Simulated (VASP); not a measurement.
# LaP (Fm-3m) in VASP: notebook

Runs on LaP. Level: PBEsol. Tasks: single point.

Everything below comes from runs of VASP 6.6.1. Logs are shortened: lines on timing, memory, paths and dates and some standing lists are left out, and cuts for length are marked.

## Step 1: The cell of the first run

It takes space group Fm-3m (No. 225, cubic). Conventional cell: a = 6.085 Å, b = 6.085 Å, c = 6.085 Å, α = 90.00°, β = 90.00°, γ = 90.00°. Within 4.0 Å of La (site symmetry m-3m) lie 6 P at 3.04 Å. P (site symmetry m-3m) has 6 La at 3.04 Å within 4.0 Å.

## Step 2: Single point, PBEsol

INCAR

```
SYSTEM = LaP
PREC     = Accurate       ! precision mode
ENCUT    = 520            ! plane-wave cutoff, eV
EDIFF    = 1E-7           ! SCF threshold, eV
ISMEAR   = -1             ! smearing method
SIGMA    = 0.05           ! smearing width, eV
LREAL    = .FALSE.        ! projectors in reciprocal space
LASPH    = .TRUE.         ! aspherical terms in the spheres
NELM     = 80             ! most SCF steps
ALGO     = Normal         ! electronic algorithm
ISIF     = 2              ! what is computed and relaxed
LWAVE    = .FALSE.        ! write WAVECAR
LCHARG   = .FALSE.        ! write CHGCAR
GGA      = PS             ! functional
NBANDS   = 15             ! bands
```

KPOINTS

```
Automatic mesh
0
G
  8 8 8
  0 0 0
```

POSCAR

```
LaP
1.0
    0.0000000000      3.0423286726      3.0423286726
    3.0423286726      0.0000000000      3.0423286726
    3.0423286726      3.0423286726      0.0000000000
La P
1 1
Direct
    0.0000000000      0.0000000000      0.0000000000
    0.5000000000      0.5000000000      0.5000000000
```

Potentials or basis: VASP PAW PBE potentials, release 64 (La, P).

Command:

```bash
cat potpaw_PBE.64/La/POTCAR potpaw_PBE.64/P/POTCAR > POTCAR
mpirun -np 1 vasp_std > vasp.out
```

OUTCAR:

```text
SYSTEM = LaP
   PREC = Accurate
   ENCUT = 520
   EDIFF = 1E-7
   ISMEAR = -1
   LREAL = .FALSE.
   LASPH = .TRUE.
   NELM = 80
   ISIF = 2
   GGA = PS

 ion  position               nearest neighbor table
   1  0.000  0.000  0.000-   2 3.04   2 3.04   2 3.04   2 3.04   2 3.04   2 3.04
   2  0.500  0.500  0.500-   1 3.04   1 3.04   1 3.04   1 3.04   1 3.04   1 3.04

  LATTYP: Found a face centered cubic cell.
 ALAT       =     6.0846573452

  Lattice vectors:

 A1 = (   0.0000000000,   3.0423286726,   3.0423286726)
 A2 = (   3.0423286726,   0.0000000000,   3.0423286726)
 A3 = (   3.0423286726,   3.0423286726,   0.0000000000)

Analysis of symmetry for initial positions (statically):
=====================================================================
 Subroutine PRICEL returns:
 Original cell was already a primitive cell.

 Routine SETGRP: Setting up the symmetry group for a
 face centered cubic supercell.

 Subroutine GETGRP returns: Found 48 space group operations
 (whereof 48 operations were pure point group operations)
 out of a pool of 48 trial point group operations.

The static configuration has the point symmetry O_h .

Analysis of symmetry for dynamics (positions and initial velocities):
=====================================================================
 Subroutine PRICEL returns:
 Original cell was already a primitive cell.

 Routine SETGRP: Setting up the symmetry group for a
 face centered cubic supercell.

 Subroutine GETGRP returns: Found 48 space group operations
 (whereof 48 operations were pure point group operations)
 out of a pool of 48 trial point group operations.

The dynamic configuration has the point symmetry O_h .

 Subroutine INISYM returns: Found 48 space group operations
 (whereof 48 operations are pure point group operations),
 and found     1 'primitive' translations

----------------------------------------------------------------------------------------

                                     Primitive cell

  volume of cell :      56.3182

  direct lattice vectors                    reciprocal lattice vectors
     0.000000000  3.042328673  3.042328673    -0.164347792  0.164347792  0.164347792
     3.042328673  0.000000000  3.042328673     0.164347792 -0.164347792  0.164347792
     3.042328673  3.042328673  0.000000000     0.164347792  0.164347792 -0.164347792

  length of vectors
     4.302502470  4.302502470  4.302502470     0.284658726  0.284658726  0.284658726

  position of ions in fractional coordinates (direct lattice)
     0.000000000  0.000000000  0.000000000
     0.500000000  0.500000000  0.500000000

  ion indices of the primitive-cell ions
   primitive index   ion index
                 1           1
                 2           2

----------------------------------------------------------------------------------------

 KPOINTS: Automatic mesh

Automatic generation of k-mesh.
 Grid dimensions read from file:
 generate k-points for:    8    8    8

 Generating k-lattice:

  Cartesian coordinates                     Fractional coordinates (reciprocal lattice)
    -0.020543474  0.020543474  0.020543474     0.125000000  0.000000000  0.000000000
     0.020543474 -0.020543474  0.020543474     0.000000000  0.125000000  0.000000000
     0.020543474  0.020543474 -0.020543474     0.000000000  0.000000000  0.125000000

  Length of vectors
     0.035582341  0.035582341  0.035582341

  Shift w.r.t. Gamma in fractional coordinates (k-lattice)
     0.000000000  0.000000000  0.000000000

 Subroutine IBZKPT returns following result:
 ===========================================

 Found     29 irreducible k-points:

 Following reciprocal coordinates:
            Coordinates               Weight
  0.000000  0.000000  0.000000      1.000000
  0.125000  0.000000  0.000000      8.000000
  0.250000  0.000000  0.000000      8.000000
  0.375000  0.000000  0.000000      8.000000
  0.500000  0.000000  0.000000      4.000000
  0.125000  0.125000  0.000000      6.000000
[... 16 lines left out ...]
  0.500000  0.250000  0.125000     48.000000
 -0.375000  0.250000  0.125000     24.000000
 [... further k-points ...]
   k-points           NKPTS =     29   k-points in BZ     NKDIM =     29   number of bands    NBANDS=     15
   number of dos      NEDOS =    301   number of ions     NIONS =      2
   total plane-waves  NPLWV =  32768
   dimension x,y,z NGX =    32 NGY =   32 NGZ =   32
   dimension x,y,z NGXF=    64 NGYF=   64 NGZF=   64
   ions per type =               1   1
   NGX,Y,Z   is equivalent  to a cutoff of  12.36, 12.36, 12.36 a.u.
   NGXF,Y,Z  is equivalent  to a cutoff of  24.73, 24.73, 24.73 a.u.
 SYSTEM =  LaP
   PREC   = accura    normal or accurate (medium, high low for compatibility)
   ISTART =      0    job   : 0-new  1-cont  2-samecut
   ICHARG =      2    charge: 1-file 2-atom 10-const
   ISPIN  =      1    spin polarized calculation?
   LNONCOLLINEAR =      F non collinear calculations
   LSORBIT =      F    spin-orbit coupling
   LASPH  =      T    aspherical Exc in radial PAW
   ENCUT  =  520.0 eV  38.22 Ry    6.18 a.u.   8.00  8.00  8.00*2*pi/ulx,y,z
   NELM   =     80;   NELMIN=  2; NELMDL= -5     # of ELM steps
   EDIFF  = 0.1E-06   stopping-criterion for ELM
   LREAL  =      F    real-space projection
   EDIFFG = 0.1E-05   stopping-criterion for IOM
   NSW    =      0    number of steps for IOM
   IBRION =     -1    ionic relax: 0-MD 1-quasi-New 2-CG
   NFREE  =      0    steps in history (QN), initial steepest desc. (CG)
   ISIF   =      2    stress and relaxation
   ISYM   =      2    0-nonsym 1-usesym 2-fastsym
   POTIM  = 0.5000    time-step for ionic-motion
   TEBEG  =    0.0;   TEEND  =   0.0 temperature during run
   PSTRESS=    0.0 pullay stress
   NELECT =      16.0000    total number of electrons
   NUPDOWN=      -1.0000    fix difference up-down
   EMIN   =  10.00;   EMAX   =-10.00  energy-range for DOS
   EFERMI =   0.00;   METHOD = LEGACY
   ISMEAR =    -1;   SIGMA  =   0.05  broadening in eV -4-tet -1-fermi 0-gaus
   EFERMI_NEDOS =   21; number of points for ismear=-14 and -15
   IALGO  =     38    algorithm
   IMIX   =      4    mixing-type and parameters
     AMIX     =   0.40;   BMIX     =  1.00
     AMIX_MAG =   1.60;   BMIX_MAG =  1.00
  volume/ion in A,a.u.               =      28.16       190.03
  Fermi-wavevector in a.u.,A,eV,Ry     =   1.076214  2.033750 15.758770  1.158237
  Thomas-Fermi vector in A             =   2.212092
   LORBIT       =      0    0 simple, 1 ext, 2 COOP (PROOUT), +10 PAW based schemes
   GGA     = PS    functional components
   LHFCALC =     F    Hartree Fock is set to
   AEXX    =    0.0000 exact exchange contribution
   IVDW    =     0    specifies the selected vdW correction
   LEPSILON=     F    determine dielectric tensor
   LRPA    =     F    only Hartree local field effects (RPA)
 non-spin polarized calculation
  energy-cutoff  :      520.00
  volume of cell :       56.32
 maximum number of plane-waves:      1540
   NGX = 15   NGY = 15   NGZ = 15

 number of electron      15.9999999 magnetization

 Free energy of the ion-electron system (eV)
  ---------------------------------------------------
  ext. energy  EPLUGINS =         0.00000000
  ---------------------------------------------------
  free energy    TOTEN  =       -14.19070722 eV

  energy without entropy =      -14.18849973  energy(sigma->0) =      -14.18960347

 E-fermi :   6.1143     XC(G=0):  -9.7257

 val. band max:        5.9979578871   @ k =   0.5000   0.5000   0.0000
 cond. band min:       6.1773041914   @ k =   0.3750   0.3750   0.0000
 fundamental gap:      0.1793463043
 Fermi energy:         6.1142574921

 k-point     1 :       0.0000    0.0000    0.0000
  band No.  band energies     occupation
      1     -25.7390      2.00000
      2      -9.2621      2.00000
      3      -9.2621      2.00000
      4      -9.2621      2.00000
      5      -3.0056      2.00000
      6       6.1992      0.30932
      7       6.1992      0.30932
      8       6.1992      0.30932
      9       7.8329      0.00000
     10       7.8329      0.00000
     11       7.8329      0.00000
     12       8.6721      0.00000
     13       8.6721      0.00000
     14       8.7166      0.00000
     15       9.2600      0.00000

 k-point     2 :       0.1250    0.0000    0.0000
  band No.  band energies     occupation
      1     -25.7328      2.00000
      2      -9.3637      2.00000
      3      -9.2691      2.00000
      4      -9.2691      2.00000
      5      -2.8117      2.00000
      6       5.5150      1.99999
      7       5.7792      1.99754
      8       5.7792      1.99754
      9       7.8448      0.00000
     10       8.0387      0.00000
     11       8.0387      0.00000
     12       8.9036      0.00000
     13       8.9064      0.00000
     14       8.9064      0.00000
     15       9.2618      0.00000

 k-point     3 :       0.2500    0.0000    0.0000
  band No.  band energies     occupation
      1     -25.7179      2.00000
      2      -9.5922      2.00000
      3      -9.2860      2.00000
      4      -9.2860      2.00000
      5      -2.3369      2.00000
      6       4.3597      2.00000
      7       5.1110      2.00000
      8       5.1110      2.00000
      9       7.9779      0.00000
     10       8.4758      0.00000
     11       8.4758      0.00000
     12       9.0661      0.00000
     13       9.0661      0.00000
     14       9.1087      0.00000
     15       9.2662      0.00000

 k-point     4 :       0.3750    0.0000    0.0000
  band No.  band energies     occupation
      1     -25.7028      2.00000
      2      -9.8017      2.00000
      3      -9.3027      2.00000
      4      -9.3027      2.00000
      5      -1.8330      2.00000
      6       3.4369      2.00000
      7       4.6383      2.00000
      8       4.6383      2.00000
      9       8.3284      0.00000
     10       8.7783      0.00000
     11       8.7783      0.00000
     12       9.1128      0.00000
     13       9.1128      0.00000
     14       9.1904      0.00000
     15       9.2706      0.00000
[... 307 lines left out ...]
 k-point    22 :       0.3750    0.2500    0.1250
  band No.  band energies     occupation
      1     -25.7069      2.00000
      2      -9.6260      2.00000
      3      -9.3872      2.00000
      4      -9.3146      2.00000
      5      -2.2360      2.00000
      6       3.9837      2.00000
      7       5.0620      2.00000
      8       5.4281      2.00000
      9       7.4765      0.00000
     10       8.7690      0.00000
     11       8.8805      0.00000
     12       8.9493      0.00000
     13       9.0862      0.00000
     14       9.1422      0.00000
     15       9.2734      0.00000

 k-point    23 :       0.5000    0.2500    0.1250
  band No.  band energies     occupation
      1     -25.6949      2.00000
      2      -9.7298      2.00000
      3      -9.4369      2.00000
      4      -9.3421      2.00000
      5      -2.0268      2.00000
      6       3.7903      2.00000
      7       4.7400      2.00000
      8       5.0846      2.00000
      9       7.9223      0.00000
     10       8.8296      0.00000
     11       8.8830      0.00000
     12       9.0277      0.00000
     13       9.1103      0.00000
     14       9.1852      0.00000
     15       9.2471      0.00000

 k-point    24 :      -0.3750    0.2500    0.1250
  band No.  band energies     occupation
      1     -25.6899      2.00000
      2      -9.7737      2.00000
      3      -9.4489      2.00000
      4      -9.3597      2.00000
      5      -1.9430      2.00000
      6       3.7134      2.00000
      7       4.7717      2.00000
      8       4.8104      2.00000
      9       8.3988      0.00000
     10       8.5810      0.00000
     11       8.9237      0.00000
     12       9.0606      0.00000
     13       9.1144      0.00000
     14       9.1973      0.00000
     15       9.2386      0.00000

 [... further k-points ...]
[... 5 lines left out ...]
  --------------------------------------------------------------------------------------
  -------------------------------------------------------------------------------------
  Total       -1.3109398     -1.3109398     -1.3109398      0.0000000      0.0000000     -0.0000000
  in kB      -37.2945142    -37.2945142    -37.2945142      0.0000000      0.0000000     -0.0000000
  external PRESSURE =     -37.2945142 kB  Pullay stress =       0.0000000 kB

 VOLUME and BASIS-vectors are now :
 -----------------------------------------------------------------------------
  energy-cutoff  :      520.00
  volume of cell :       56.32
      direct lattice vectors                 reciprocal lattice vectors
     0.000000000  3.042328673  3.042328673    -0.164347792  0.164347792  0.164347792
     3.042328673  0.000000000  3.042328673     0.164347792 -0.164347792  0.164347792
     3.042328673  3.042328673  0.000000000     0.164347792  0.164347792 -0.164347792

 POSITION                                       TOTAL-FORCE (eV/Angst)
 -----------------------------------------------------------------------------------
      0.00000      0.00000      0.00000        -0.000000      0.000000      0.000000
      3.04233      3.04233      3.04233         0.000000     -0.000000     -0.000000
 -----------------------------------------------------------------------------------
    total drift:                                0.000000     -0.000000     -0.000000

  FREE ENERGIE OF THE ION-ELECTRON SYSTEM (eV)
  ---------------------------------------------------
  free  energy   TOTEN  =       -14.1907072152 eV

  energy  without entropy=      -14.1884997260  energy(sigma->0) =      -14.18960347
```

Run time: 28 s. Hardware: 1 thread of Intel Xeon Platinum 8259CL at 2.50GHz (Skylake/Cascade Lake), shared host; peak memory 0.19 GiB.

Results:

| Property | Result |
| --- | --- |
| Free energy | -14.1907 eV |
| Pressure | -3.7 GPa |
| Band gap on the k mesh | zero (band 8 reaches 6.20 eV, above the bottom of band 9 at 6.00 eV) |

Caveat: the PAW data sets were made with another functional, which shifts forces and pressure a little; spin-orbit coupling is left out, which moves the levels of the heavy elements.

## Step 3: Single point, PBEsol

This run uses another cell than the first one, of 28.98 Å³/atom, 1.029 times its volume.

INCAR

```
PREC = Accurate ; ENCUT = 520
EDIFF = 1E-6 ; ISMEAR = -1
SIGMA = 0.05 ; LREAL = False
LASPH = True ; NELM = 60
ALGO = Normal ; ISIF = 2
LWAVE = False ; LCHARG = False
GGA = PS ; NBANDS = 15
```

KPOINTS

```
regular mesh
0
Gamma
  8 8 8
```

POSCAR

```
LaP
1.0
    0.0000000000      3.0715836275      3.0715836275
    3.0715836275      0.0000000000      3.0715836275
    3.0715836275      3.0715836275      0.0000000000
La P
1 1
Direct
    0.0000000000      0.0000000000      0.0000000000
    0.5000000000      0.5000000000      0.5000000000
```

Potentials or basis: VASP PAW PBE potentials, release 64 (La, P).

Command:

```bash
cat potpaw_PBE.64/La/POTCAR potpaw_PBE.64/P/POTCAR > POTCAR
mpirun -np 1 vasp_std > vasp.out
```

Wall time 25 s (1 thread of Intel Xeon Platinum 8259CL at 2.50GHz (Skylake/Cascade Lake), shared host); peak memory 0.19 GiB.

The run converged. Its results:

```
Free energy            : -14.1439 eV
Pressure               : -5.4 GPa
Band gap on the k mesh : zero (band 8 reaches 5.94 eV, above the bottom of band 9 at 5.81 eV)
```

Levels at points of the mesh, in eV from the Fermi level:
| k point | band 6 | band 7 | band 8 | band 9 | band 10 | band 11 |
| --- | --- | --- | --- | --- | --- | --- |
| (0.00, 0.00, 0.00) | 0.06 | 0.06 | 0.06 | 1.70 | 1.70 | 1.70 |
| (0.50, 0.00, 0.00) | -2.99 | -1.61 | -1.61 | 2.34 | 2.61 | 2.61 |
| (0.50, 0.50, 0.00) | -1.05 | -0.20 | -0.20 | -0.08 | 2.73 | 2.77 |

Caveat: the PAW data sets were made with another functional, which shifts forces and pressure a little; spin-orbit coupling is left out, which moves the levels of the heavy elements.
